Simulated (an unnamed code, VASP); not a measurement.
# Cross-check of TaP between VASP and the unnamed code

Aim: how closely do two programs agree when they are given the same cell, functional and k mesh? The cell is taken from a series of runs on this material, whose earlier steps may have relaxed, scaled, displaced or heated it; both programs get it as it stands.

Calculated with the unnamed code; plane waves, with VASP 6.6.1 beside it; PBEsol.

## Step 1: The structure

It takes space group I4_1md (No. 109, tetragonal). The conventional cell has a = 3.309 Å, b = 3.309 Å, c = 11.284 Å, α = 90.00°, β = 90.00°, γ = 90.00°. Nearest to Ta lie 6 P at 2.51 to 2.52 Å. P has 6 Ta at 2.51 to 2.52 Å nearest. Farther neighbours are not listed.

## Step 2: unnamed code: relaxation of cell and atoms, PBEsol

The unnamed code runs on its PAW soft_1 files.

The relaxed volume is the usual yardstick between codes: in a stiff, nearly cubic crystal its relative difference is about their pressure difference at one cell divided by the bulk modulus.

The input, input.yaml:

```yaml
crystal:
  lattice:
    - [-1.6547015102, 1.6547015102, 5.642053324]
    - [1.6547015102, -1.6547015102, 5.642053324]
    - [1.6547015102, 1.6547015102, -5.642053324]
  atoms:
    - { symbol: Ta, position: [0.7493812465, 0.2493812465, 0.5] }
    - { symbol: Ta, position: [0.9993812465, 0.9993812465, 0.0] }
    - { symbol: P, position: [0.1666207435, 0.6666207435, 0.5] }
    - { symbol: P, position: [0.4166207435, 0.4166207435, 0.0] }
kpoints:
  mp_grid: { grid: [12, 12, 12] }
hamiltonian:
  xc: pbesol
  pseudopotentials: { kind: paw, paw: { folder: soft_1 }, xc_functional: pbe }
scf:
  occupations: { method: methfessel_paxton, width: 0.2 }
output:
  forces: true
  stress: true
  eigenvalues: true
  write_density: true
  write_potential: true
  elf: true
  volumetric_format: npy
relax:
  adjacent_minimum: "off"
  f_tol: 0.001
  max_steps: 60
  cell: { stress_tol: 0.01 }
```

On the command line:

```console
dft run input.yaml --threads 4 --pin off --max-ram 12288MiB --backend cpu --events-out ev --progress --plain --runs-dir out
```

Numbers of over 12 decimals in the logs are rounded to 6 here.

The program printed:

```text
basis.fft_grid_basis auto: the FFT boxes are laid along the combinations [[1, -1, 0], [0, 1, 0], [1, 0, 1]] of the cell's own vectors, 4.680, 6.108 and 3.309 Å long. The dense box has 32×45×24 points. Along the cell's own vectors, as sized, it would have 45×45×45, 2.64 times as many. Of the 8 symmetry operations that the crystal satisfies within crystal.symmetry.tolerance (time reversal apart; of a slab, those that k [...]
Engine: dft, aarch64-unknown-linux-gnu
Pseudopotentials: kind: paw
Pseudopotential: Ta, paw, valence charge 13, recommended cutoff 420 eV (normal), soft_1/Ta.paw
Pseudopotential: P, paw, valence charge 5, recommended cutoff 420 eV (normal), soft_1/P.paw
Functional definition: PBEsol
  exchange = pbesol_x
  correlation = pbesol_c
Crystal: 4 atoms, lattice volume = 61.793 Å³
Basis set: ecut = 420 eV, 1215 PW (Γ), FFT grids on a1−a2, a2, a1+a3, exchange–correlation on 64×90×48 points (8 copies of the dense FFT grid, shifted against one another)
Bands: 22, of which v1, the nominal top of the filled ones, is band 18 counted from 1 (17 counted from 0)
Symmetry: 8 space group operations
Space group: I41md (ITA 109), of the structure as read, at distance tolerance 4.0e-5 Å
k-points: 163 of 1728 (time reversal used)
Non-local potential: Ta, projectors of the file, l = 0: 3, l = 1: 2, l = 2: 2, l = 3: 1
Non-local potential: P, projectors of the file, l = 0: 2, l = 1: 2, l = 2: 1
PAW form: soft (Blöchl's): semilocal exchange-correlation on the pseudo side does not see the compensation charge
PAW frozen core: Ta, regenerated for the run's functional, and the local potential with it (the file was generated under x = pbe(κ = 0.804, μ = 0.219515), c = pbe(β = 0.066725))
PAW frozen core: P, regenerated for the run's functional, and the local potential with it (the file was generated under x = pbe(κ = 0.804, μ = 0.219515), c = pbe(β = 0.066725))
PAW one-centre angular grid: Ta, 590 points (default); XC on 64 Gauss nodes
PAW one-centre angular grid: P, 110 points (default); XC on 64 Gauss nodes
Initial density: superposition of atomic densities (chi_scale 0.1, normalization cell, long waves kept (reshape's long-wave potential 0.00 eV rms))
Initial wavefunctions: pseudopotential atomic-orbital guess
Functional: x = pbesol(κ = 0.804, μ = 0.123457), c = pbesol(β = 0.046)
SCF iter   1: F=—  HF=-21099.188981 eV  |F-HF|=—  |Δ(HF+E_count)|=         —  Δρ=3.36e-2  dr2=4.98e-1  ethr=3.10e-3  ⟨swp⟩=5.3  Hψ=17472  notcnv=0
preconditioner: auto → Kerker (q_TF=auto, 2.493 Å⁻¹)  [metal: Δε(μ)=0.026 eV  Ē_g=7.388 eV  σ=0.200 eV  W_gap=0.11  n_scr=12 (ndim 8)  ℏωp=21.1 eV  f_vac=0.000  D(μ)=0.38/eV (n_scr^D=0)]
SCF iter   2: F=—  HF=-21099.081445 eV  |F-HF|=—  |Δ(HF+E_count)|=   1.08e-1  S|Δr|=    0.00e0  Δρ=2.03e-2  dr2=1.73e-1  ethr=1.38e-3  ⟨swp⟩=1.0  Hψ=4892  notcnv=0
SCF iter   3: F=—  HF=-21099.031266 eV  |F-HF|=—  |Δ(HF+E_count)|=   5.02e-2  S|Δr|=    0.00e0  Δρ=2.55e-3  dr2=4.05e-3  ethr=4.80e-4  ⟨swp⟩=2.4  Hψ=5932  notcnv=0
SCF iter   4: F=—  HF=-21099.030487 eV  |F-HF|=—  |Δ(HF+E_count)|=   7.80e-4  S|Δr|=    0.00e0  Δρ=7.02e-4  dr2=3.26e-4  ethr=1.13e-5  ⟨swp⟩=2.1  Hψ=5199  notcnv=0
SCF iter   5: F=—  HF=-21099.030450 eV  |F-HF|=—  |Δ(HF+E_count)|=   3.70e-5  S|Δr|=    0.00e0  Δρ=8.45e-5  dr2=4.26e-6  ethr=9.07e-7  ⟨swp⟩=2.6  Hψ=5168  notcnv=0
SCF iter   6: F=—  HF=-21099.030449 eV  |F-HF|=—  |Δ(HF+E_count)|=   7.46e-7  S|Δr|=    0.00e0  Δρ=1.05e-5  dr2=6.31e-8  ethr=2.78e-10  ⟨swp⟩=8.6  Hψ=28773  notcnv=0
SCF iter   7: F=-21099.030449 eV  HF=-21099.030449 eV  |F-HF|=1.43e-9  |Δ(HF+E_count)|=   8.77e-9  S|Δr|=    0.00e0  Δρ=1.95e-6  dr2=3.00e-9  ethr=1.75e-10  ⟨swp⟩=6.0  Hψ=21497  notcnv=0
SCF 1 converged in 7 iterations: F = -21099.030449 eV  dr2 = 3.00e-9
  greatest PAW one-centre occupation: 0.999 electrons in one spin orbital (limit 2), on the Ta atom at site 1 (counted from 0), in its partial waves of l = 0
relax step   1: F+E_penalty+E_count = -21099.03044894 eV  Δ(F+E_penalty+E_count) = +0.000e0 eV  max|allowed force component| = 1.031e-3 eV/Å  Δτ_max = 0.0000 Å  P = -0.010 GPa  Ω = 61.793 Å³  (7 SCF iters, dr2 threshold 1.00e-7 eV, accepted)
[...]
relax step   2: F+E_penalty+E_count = -21099.03045025 eV  Δ(F+E_penalty+E_count) = -1.308e-6 eV  max|allowed force component| = 1.317e-3 eV/Å  Δτ_max = 0.0002 Å  P = +0.012 GPa  Ω = 61.782 Å³  energy of the carried Pulay correction = +1.855e-6 eV  (4 SCF iters, dr2 threshold 8.22e-9 eV, rejected (line search))
[...]
relax step   3: F+E_penalty+E_count = -21099.03045299 eV  Δ(F+E_penalty+E_count) = -4.050e-6 eV  max|allowed force component| = 5.309e-4 eV/Å  Δτ_max = 0.0001 Å  P = -0.000 GPa  Ω = 61.788 Å³  energy of the carried Pulay correction = +8.717e-7 eV  (6 SCF iters, accepted)
[...]
relax step   4: F+E_penalty+E_count = -21099.03045167 eV  Δ(F+E_penalty+E_count) = +1.320e-6 eV  max|allowed force component| = 5.303e-4 eV/Å  Δτ_max = 0.0000 Å  P = -0.000 GPa  Ω = 61.788 Å³  stress off target by 1.71e-3 GPa  SCF on the basis re-selected at this cell (its energy is not comparable with the rows above)  (4 SCF iters)
basis re-selected at this cell: Δ(F+E_penalty+E_count) = +1.320e-6 eV, ΔP = +0.000 GPa vs the last step (what re-selecting the basis moved, of the pressure what is left beyond the Pulay correction that the steps carried, after the strain that the cell walked since its last selection, with what the two solves' SCF thresholds leave and, on support functions, any second-order correction that the steps lacked; it is no m [...]
SCF converged after 4 iterations
Stability not checked: this state was not tested for a lower state beside it, because cold or Methfessel-Paxton smearing, or corrected tetrahedra, fill the levels in a way that the test cannot read (fill_not_monotonic; see scf.lower_state_search)
Free energy (F): -21099.030452 eV
Harris-Foulkes:  -21099.030452 eV  (|F-HF|=3.64e-12)
Internal energy: -21099.031554 eV  (E = F + TS)
E sigma→0 (E₀):  -21099.030727 eV
Entropy (-TS):   0.001102 eV (0.276 meV/atom)
Fermi energy:    16.150179 eV
--- Per-component energies (eV) ---
  E_band       = -204.018733
  E_kinetic    = 932.722658
  E_local      = -1381.570028  (includes V_loc(G=0)·N_el)
  E_nonlocal   = 47.115346
  E_hartree    = 509.670326
  E_xc         = -787.114417
  E_vxc        = -595.877388  (∫ρ·V_xc dr)
  E_paw        = -17449.457769  (= ΣΔE_a)
  E_vpaw       = -225.750176  (= ΣTr[D̂ρ^β])
  E_aug_tail   = 0.000195  (compensation charges beyond the density's cutoff)
  E_ewald      = -2970.917483
  E_core_change = 0.519618  (= ΣΔE_core)
  E_smearing   = 0.001102  (= −TS)
  E_closure    = -0.000000  (closes the sum)
  Σ components = -21099.030452   (vs F -21099.030452, Δ=0.00e0)
--- Forces (eV/Å), atoms counted from 1 ---
  atom   1  Ta     0.00000000    -0.00000000     0.00053027
  atom   2  Ta    -0.00000000     0.00000000     0.00053027
  atom   3  P      0.00000000     0.00000000    -0.00053029
  atom   4  P     -0.00000000     0.00000000    -0.00053029
  max |Σ_I F_I| component: 4.99e-8 eV/Å
--- Stress (GPa, compression-positive) ---
        0.000832       0.000000      -0.000000
        0.000000       0.000832      -0.000000
       -0.000000      -0.000000      -0.001710
  P = ⅓ Tr σ = -0.0000 GPa (-0.000 kbar)
--- Band table (eV; the first three rows and the last of 163) ---
  k-point 0: bands = [... 14 lower, 13.6075, 14.1565, 14.5354, 14.5354, 17.1986, 18.1974, 18.8117, 19.4344]
  k-point 1: bands = [... 14 lower, 13.4451, 14.0012, 14.6124, 14.8122, 16.8393, 17.6119, 18.9780, 19.0538]
  k-point 2: bands = [... 14 lower, 12.9702, 14.2451, 15.0973, 15.2362, 16.5227, 16.5994, 18.5456, 19.6049]
  k-point 162: bands = [... 14 lower, 13.1242, 13.1242, 15.2861, 15.2861, 17.6575, 17.6575, 19.0499, 19.0499]
--- Relaxed structure (3 steps of the walk, 2 accepted, 1 SCFs on fresh bases) ---
  F+E_penalty+E_count = -21099.03045167 eV   max|allowed force component| = 5.303e-4 eV/Å   (the final SCF, on the basis selected at the relaxed cell)
  cell:  # Å, volume = 61.7876 Å³
    - [-1.654847, 1.654847, 5.640599]
    - [1.654847, -1.654847, 5.640599]
    - [1.654847, 1.654847, -5.640599]
  atoms:
    - { symbol: Ta, position: [0.749374, 0.249374, 0.5] }
    - { symbol: Ta, position: [0.999374, 0.999374, 0] }
    - { symbol: P, position: [0.166628, 0.666628, 0.5] }
    - { symbol: P, position: [0.416628, 0.416628, 0] }
```

Run time: 29 s. Hardware: 4 threads of Arm Neoverse V1, shared host; peak memory 0.56 GiB.

In the SCF lines HF is the Harris–Foulkes energy and dr2 the Hartree energy of the density residual, in eV; the loop may stop once dr2 is under the threshold and the program's other checks hold. Hψ counts applications of the Hamiltonian.

## Step 3: VASP: relaxation of cell and atoms, PBEsol

The same cell, functional, mesh and smearing now go to VASP, with its own data sets.

Lines of VASP's logs that name or quote its potential files are left out.

The input, INCAR:

```
SYSTEM = TaP
PREC = Accurate
ENCUT = 500
EDIFF = 1E-07
NELM = 120
ISMEAR = 1
SIGMA = 0.2
LREAL = .FALSE.
ALGO = Normal
GGA = PS
NBANDS = 22
LASPH = .TRUE.
LORBIT = 11
LWAVE = .FALSE.
LCHARG = .FALSE.
ISIF = 3
IBRION = 2
NSW = 80
EDIFFG = -0.005
GGA_COMPAT = .FALSE.
NELMIN = 4
KPAR = 2
```

The input, POSCAR:

```
TaP
1.0
   -1.6547020000      1.6547020000      5.6420530000
    1.6547020000     -1.6547020000      5.6420530000
    1.6547020000      1.6547020000     -5.6420530000
Ta P
2 2
Direct
    0.7493812979      0.2493812979      0.5000000000
    0.9993813422      0.9993813422      0.0000000000
    0.1666207319      0.6666207319      0.5000000000
    0.4166207762      0.4166207762      0.0000000000
```

The input, KPOINTS:

```
Automatic mesh
0
Gamma
12 12 12
0 0 0
```

PAW data sets: Ta_pv and P (PBE family, release 64).

On the command line:

```console
mpirun -np 2 vasp_std
```

The program printed:

```text
[banner, memory and clock lines left out]
running    2 mpi-ranks, on    1 nodes
 distrk:  each k-point on    1 cores,    2 groups
 distr:  one band on    1 cores,    1 groups

 POSCAR found type information on POSCAR TaP
 POSCAR found :  2 types and       4 ions
|                                                                             |
|               ----> ADVICE to this user running VASP <----                  |
|                                                                             |
|     You enforced a specific xc type in the INCAR file but a different       |
|     [... a line on the potential file left out ...]
|     I HOPE YOU KNOW WHAT YOU ARE DOING!                                     |
|                                                                             |

 LDA part: xc-table for (Slater+PW92), standard interpolation
 POSCAR, INCAR and KPOINTS ok, starting setup
 FFT: planning ... GRIDC
 FFT: planning ... GRID_SOFT
 FFT: planning ... GRID
 WAVECAR not read
 entering main loop
       N       E                     dE             d eps       ncg     rms          rms(c)
DAV:   1     0.232725372548E+03    0.23273E+03   -0.16340E+04  7188   0.139E+03
DAV:   2    -0.323261980294E+02   -0.26505E+03   -0.25459E+03  8272   0.374E+02
DAV:   3    -0.425502571643E+02   -0.10224E+02   -0.99405E+01  9260   0.660E+01
DAV:   4    -0.427258770293E+02   -0.17562E+00   -0.17498E+00  8850   0.864E+00
DAV:   5    -0.427298977156E+02   -0.40207E-02   -0.40174E-02  9178   0.114E+00    0.265E+01
DAV:   6    -0.408540172370E+02    0.18759E+01   -0.56286E+00  8852   0.149E+01    0.120E+01
DAV:   7    -0.407346592175E+02    0.11936E+00   -0.55874E-01 10026   0.487E+00    0.337E+00
DAV:   8    -0.407147364025E+02    0.19923E-01   -0.49028E-02  8736   0.111E+00    0.268E-01
DAV:   9    -0.407144000692E+02    0.33633E-03   -0.36915E-03  9044   0.326E-01    0.129E-01
DAV:  10    -0.407143676053E+02    0.32464E-04   -0.36480E-04  8566   0.165E-01    0.229E-02
DAV:  11    -0.407143632864E+02    0.43189E-05   -0.18065E-05  9064   0.321E-02    0.174E-02
DAV:  12    -0.407143609744E+02    0.23120E-05   -0.58080E-06  8638   0.189E-02    0.367E-03
DAV:  13    -0.407143609570E+02    0.17327E-07   -0.24955E-07  7746   0.374E-03
   1 F= -.40714361E+02 E0= -.40714721E+02  d E =-.407144E+02
 curvature:   0.00 expect dE= 0.000E+00 dE for cont linesearch  0.000E+00
 trial: gam= 0.00000 g(F)=  0.112E-08 g(S)=  0.324E-03 ort = 0.000E+00 (trialstep = 0.100E+01)
 search vector abs. value=  0.324E-03
 bond charge predicted
       N       E                     dE             d eps       ncg     rms          rms(c)
DAV:   1    -0.407156892204E+02   -0.13282E-02   -0.51051E-02  7724   0.218E+00    0.371E-01
DAV:   2    -0.407144815673E+02    0.12077E-02   -0.24806E-03  7784   0.417E-01    0.144E-01
DAV:   3    -0.407142004521E+02    0.28112E-03   -0.72298E-04  8756   0.212E-01    0.297E-02
DAV:   4    -0.407141868888E+02    0.13563E-04   -0.45020E-05  8796   0.416E-02    0.143E-02
DAV:   5    -0.407141840049E+02    0.28839E-05   -0.12496E-05  8848   0.295E-02    0.129E-02
DAV:   6    -0.407141828118E+02    0.11931E-05   -0.17706E-06  8678   0.910E-03    0.143E-03
DAV:   7    -0.407141829943E+02   -0.18252E-06   -0.83696E-08  6004   0.196E-03    0.113E-03
DAV:   8    -0.407141829667E+02    0.27629E-07   -0.14823E-08  4798   0.832E-04
   2 F= -.40714183E+02 E0= -.40714542E+02  d E =0.177990E-03
 trial-energy change:    0.000178  1 .order    0.000171   -0.000324    0.000666
 step:   0.3179(harm=  0.3273)  dis= 0.00000  next Energy=   -40.714412 (dE=-0.512E-04)
 bond charge predicted
       N       E                     dE             d eps       ncg     rms          rms(c)
DAV:   1    -0.407151017416E+02   -0.91875E-03   -0.23697E-02  7676   0.149E+00    0.253E-01
DAV:   2    -0.407145429857E+02    0.55876E-03   -0.11483E-03  7634   0.284E-01    0.987E-02
DAV:   3    -0.407144141308E+02    0.12885E-03   -0.33796E-04  8734   0.145E-01    0.204E-02
DAV:   4    -0.407144103503E+02    0.37805E-05   -0.21094E-05  8726   0.285E-02    0.966E-03
DAV:   5    -0.407144111209E+02   -0.77066E-06   -0.60119E-06  8850   0.205E-02    0.897E-03
DAV:   6    -0.407144118428E+02   -0.72187E-06   -0.83337E-07  8572   0.626E-03    0.892E-04
DAV:   7    -0.407144117186E+02    0.12417E-06   -0.39543E-08  5200   0.133E-03    0.770E-04
DAV:   8    -0.407144117405E+02   -0.21835E-07   -0.73513E-09  4318   0.577E-04
   3 F= -.40714412E+02 E0= -.40714772E+02  d E =-.507834E-04
 curvature:  -0.16 expect dE=-0.749E-06 dE for cont linesearch -0.196E-07
 trial: gam=-0.00507 g(F)=  0.171E-06 g(S)=  0.441E-05 ort = 0.622E-05 (trialstep = 0.864E+00)
 search vector abs. value=  0.452E-05
 reached required accuracy - stopping structural energy minimisation
```

Hardware: 2 MPI ranks of Intel Xeon Platinum 8488C (Sapphire Rapids), shared host.

Parts of OUTCAR (step 3):

```text
ion  position               nearest neighbor table
   1  0.749  0.249  0.500-   4 2.51   4 2.51   3 2.52   3 2.52   3 2.52   3 2.52   2 3.27   2 3.27
                             2 3.27   2 3.27
   2  0.999  0.999  0.000-   3 2.51   3 2.51   4 2.52   4 2.52   4 2.52   4 2.52   1 3.27   1 3.27
                             1 3.27   1 3.27
   3  0.167  0.667  0.500-   2 2.51   2 2.51   1 2.52   1 2.52   1 2.52   1 2.52
   4  0.417  0.417  0.000-   1 2.51   1 2.51   2 2.52   2 2.52   2 2.52   2 2.52

  LATTYP: Found a body centered tetragonal cell.
 ALAT       =     3.3094040000
 C/A-ratio  =     3.4097094220

 Subroutine GETGRP returns: Found  8 space group operations
 (whereof  4 operations were pure point group operations)

The static configuration has the point symmetry C_2v.
 The point group associated with its full space group is C_4v.

 Found    163 irreducible k-points:

   k-points           NKPTS =    163   k-points in BZ     NKDIM =    163   number of bands    NBANDS=     22

   dimension x,y,z NGX =    48 NGY =   48 NGZ =   48
   dimension x,y,z NGXF=    96 NGYF=   96 NGZF=   96

   ENCUT  =  500.0 eV  36.75 Ry    6.06 a.u.  11.14 11.14 11.14*2*pi/ulx,y,z

   NELECT =      32.0000    total number of electrons

 k-points in reciprocal lattice and weights: Automatic mesh
   0.00000000  0.00000000  0.00000000       0.001
   0.08333333  0.00000000  0.00000000       0.005
   0.16666667  0.00000000  0.00000000       0.005
   0.25000000  0.00000000  0.00000000       0.005
   0.33333333 -0.00000000  0.00000000       0.005
   0.41666667  0.00000000 -0.00000000       0.005
   0.50000000  0.00000000  0.00000000       0.002
   0.08333333  0.08333333  0.00000000       0.005
   0.16666667  0.08333333  0.00000000       0.009
[...]
-0.41666667 -0.41666667  0.41666667       0.001
   0.50000000  0.50000000  0.50000000       0.001

 average (electrostatic) potential at core
       1 -34.5679       2 -34.5679       3 -80.5732       4 -80.5732

 E-fermi :   7.9224

 k-point     1 :       0.0000    0.0000    0.0000
  band No.  band energies     occupation
    ...
     12       5.3826      2.00000
     13       5.3826      2.00000
     14       5.9279      2.00000
     15       6.3093      2.00000
     16       6.3093      2.00000
     17       8.9675     -0.00000
     18       9.9615     -0.00000
     19      10.5914     -0.00000
     20      11.2377     -0.00000
     21      11.3563     -0.00000
    ...

 k-point     2 :       0.0833    0.0000    0.0000
  band No.  band energies     occupation
    ...
     12       5.3074      2.00000
     13       5.5357      2.00000
     14       5.7912      2.00000
     15       6.2765      2.00000
     16       6.4565      2.00000
     17       8.8067     -0.00000
     18       9.6998     -0.00000
     19      10.5898     -0.00000
     20      10.8641     -0.00000
     21      11.5672     -0.00000
    ...

 k-point     3 :       0.1667    0.0000    0.0000
  band No.  band energies     occupation
    ...
     12       5.1169      2.00000
     13       5.6741      2.00000
     14       5.8812      2.00000
     15       6.1221      2.00000
     16       6.7954      2.00000
     17       8.5479     -0.00009
     18       9.3436     -0.00000
     19      10.0204     -0.00000
     20      10.6932     -0.00000
     21      11.5469     -0.00000
    ...

  Total        0.0065438      0.0065438     -0.0167282      0.0000000      0.0000000      0.0000000
  in kB        0.1694912      0.1694912     -0.4332792      0.0000000      0.0000000      0.0000000
  external PRESSURE =      -0.0314323 kB  Pullay stress =       0.0000000 kB

  energy-cutoff  :      500.00
  volume of cell :       61.86
      direct lattice vectors                 reciprocal lattice vectors
    -1.655395131  1.655395131  5.643233472     0.000000000  0.302042691  0.088601686
     1.655395131 -1.655395131  5.643233472     0.302042691  0.000000000  0.088601686
     1.655395131  1.655395131 -5.643233472     0.302042691  0.302042691  0.000000000

 POSITION                                       TOTAL-FORCE (eV/Angst)
 -----------------------------------------------------------------------------------
      0.00000      1.65540      2.81463         0.000000      0.000000     -0.000941
      0.00000      0.00000     11.27949        -0.000000     -0.000000     -0.000941
      1.65540     -0.00000      1.88056        -0.000000      0.000000      0.000941
      0.00000      0.00000      4.70218         0.000000     -0.000000      0.000941
 -----------------------------------------------------------------------------------
    total drift:                                0.000000     -0.000000      0.000036

  FREE ENERGIE OF THE ION-ELECTRON SYSTEM (eV)
  ---------------------------------------------------
  free  energy   TOTEN  =       -40.7144117405 eV

  energy  without entropy=      -40.7154915835  energy(sigma->0) =      -40.71477169

 reached required accuracy - stopping structural energy minimisation

 total charge
# of ion       s       p       d       tot
------------------------------------------
    1        0.294   6.201   2.449   8.944
    2        0.294   6.201   2.449   8.944
    3        1.008   1.565   0.000   2.573
    4        1.008   1.565   0.000   2.573
--------------------------------------------------
tot          2.604  15.532   4.898  23.033

[... 3 further parts left out ...]
```

(Part 1 of 2 ends here.)

[Lines on the potential files, build, host, timing and source positions are cut from VASP's logs without a mark.]

[Logs are printed without paths, hosts, clocks, repeated set-up lines and the standing remarks that a program may print on its own settings, such as how far it seeks lower states.]

[Hosts, paths, dates, database ids (printed as entryN), source tags and the programs' standing remarks are cut or masked in the printed files.]

[VASP runs that did not converge can be left out without a line of their own.]
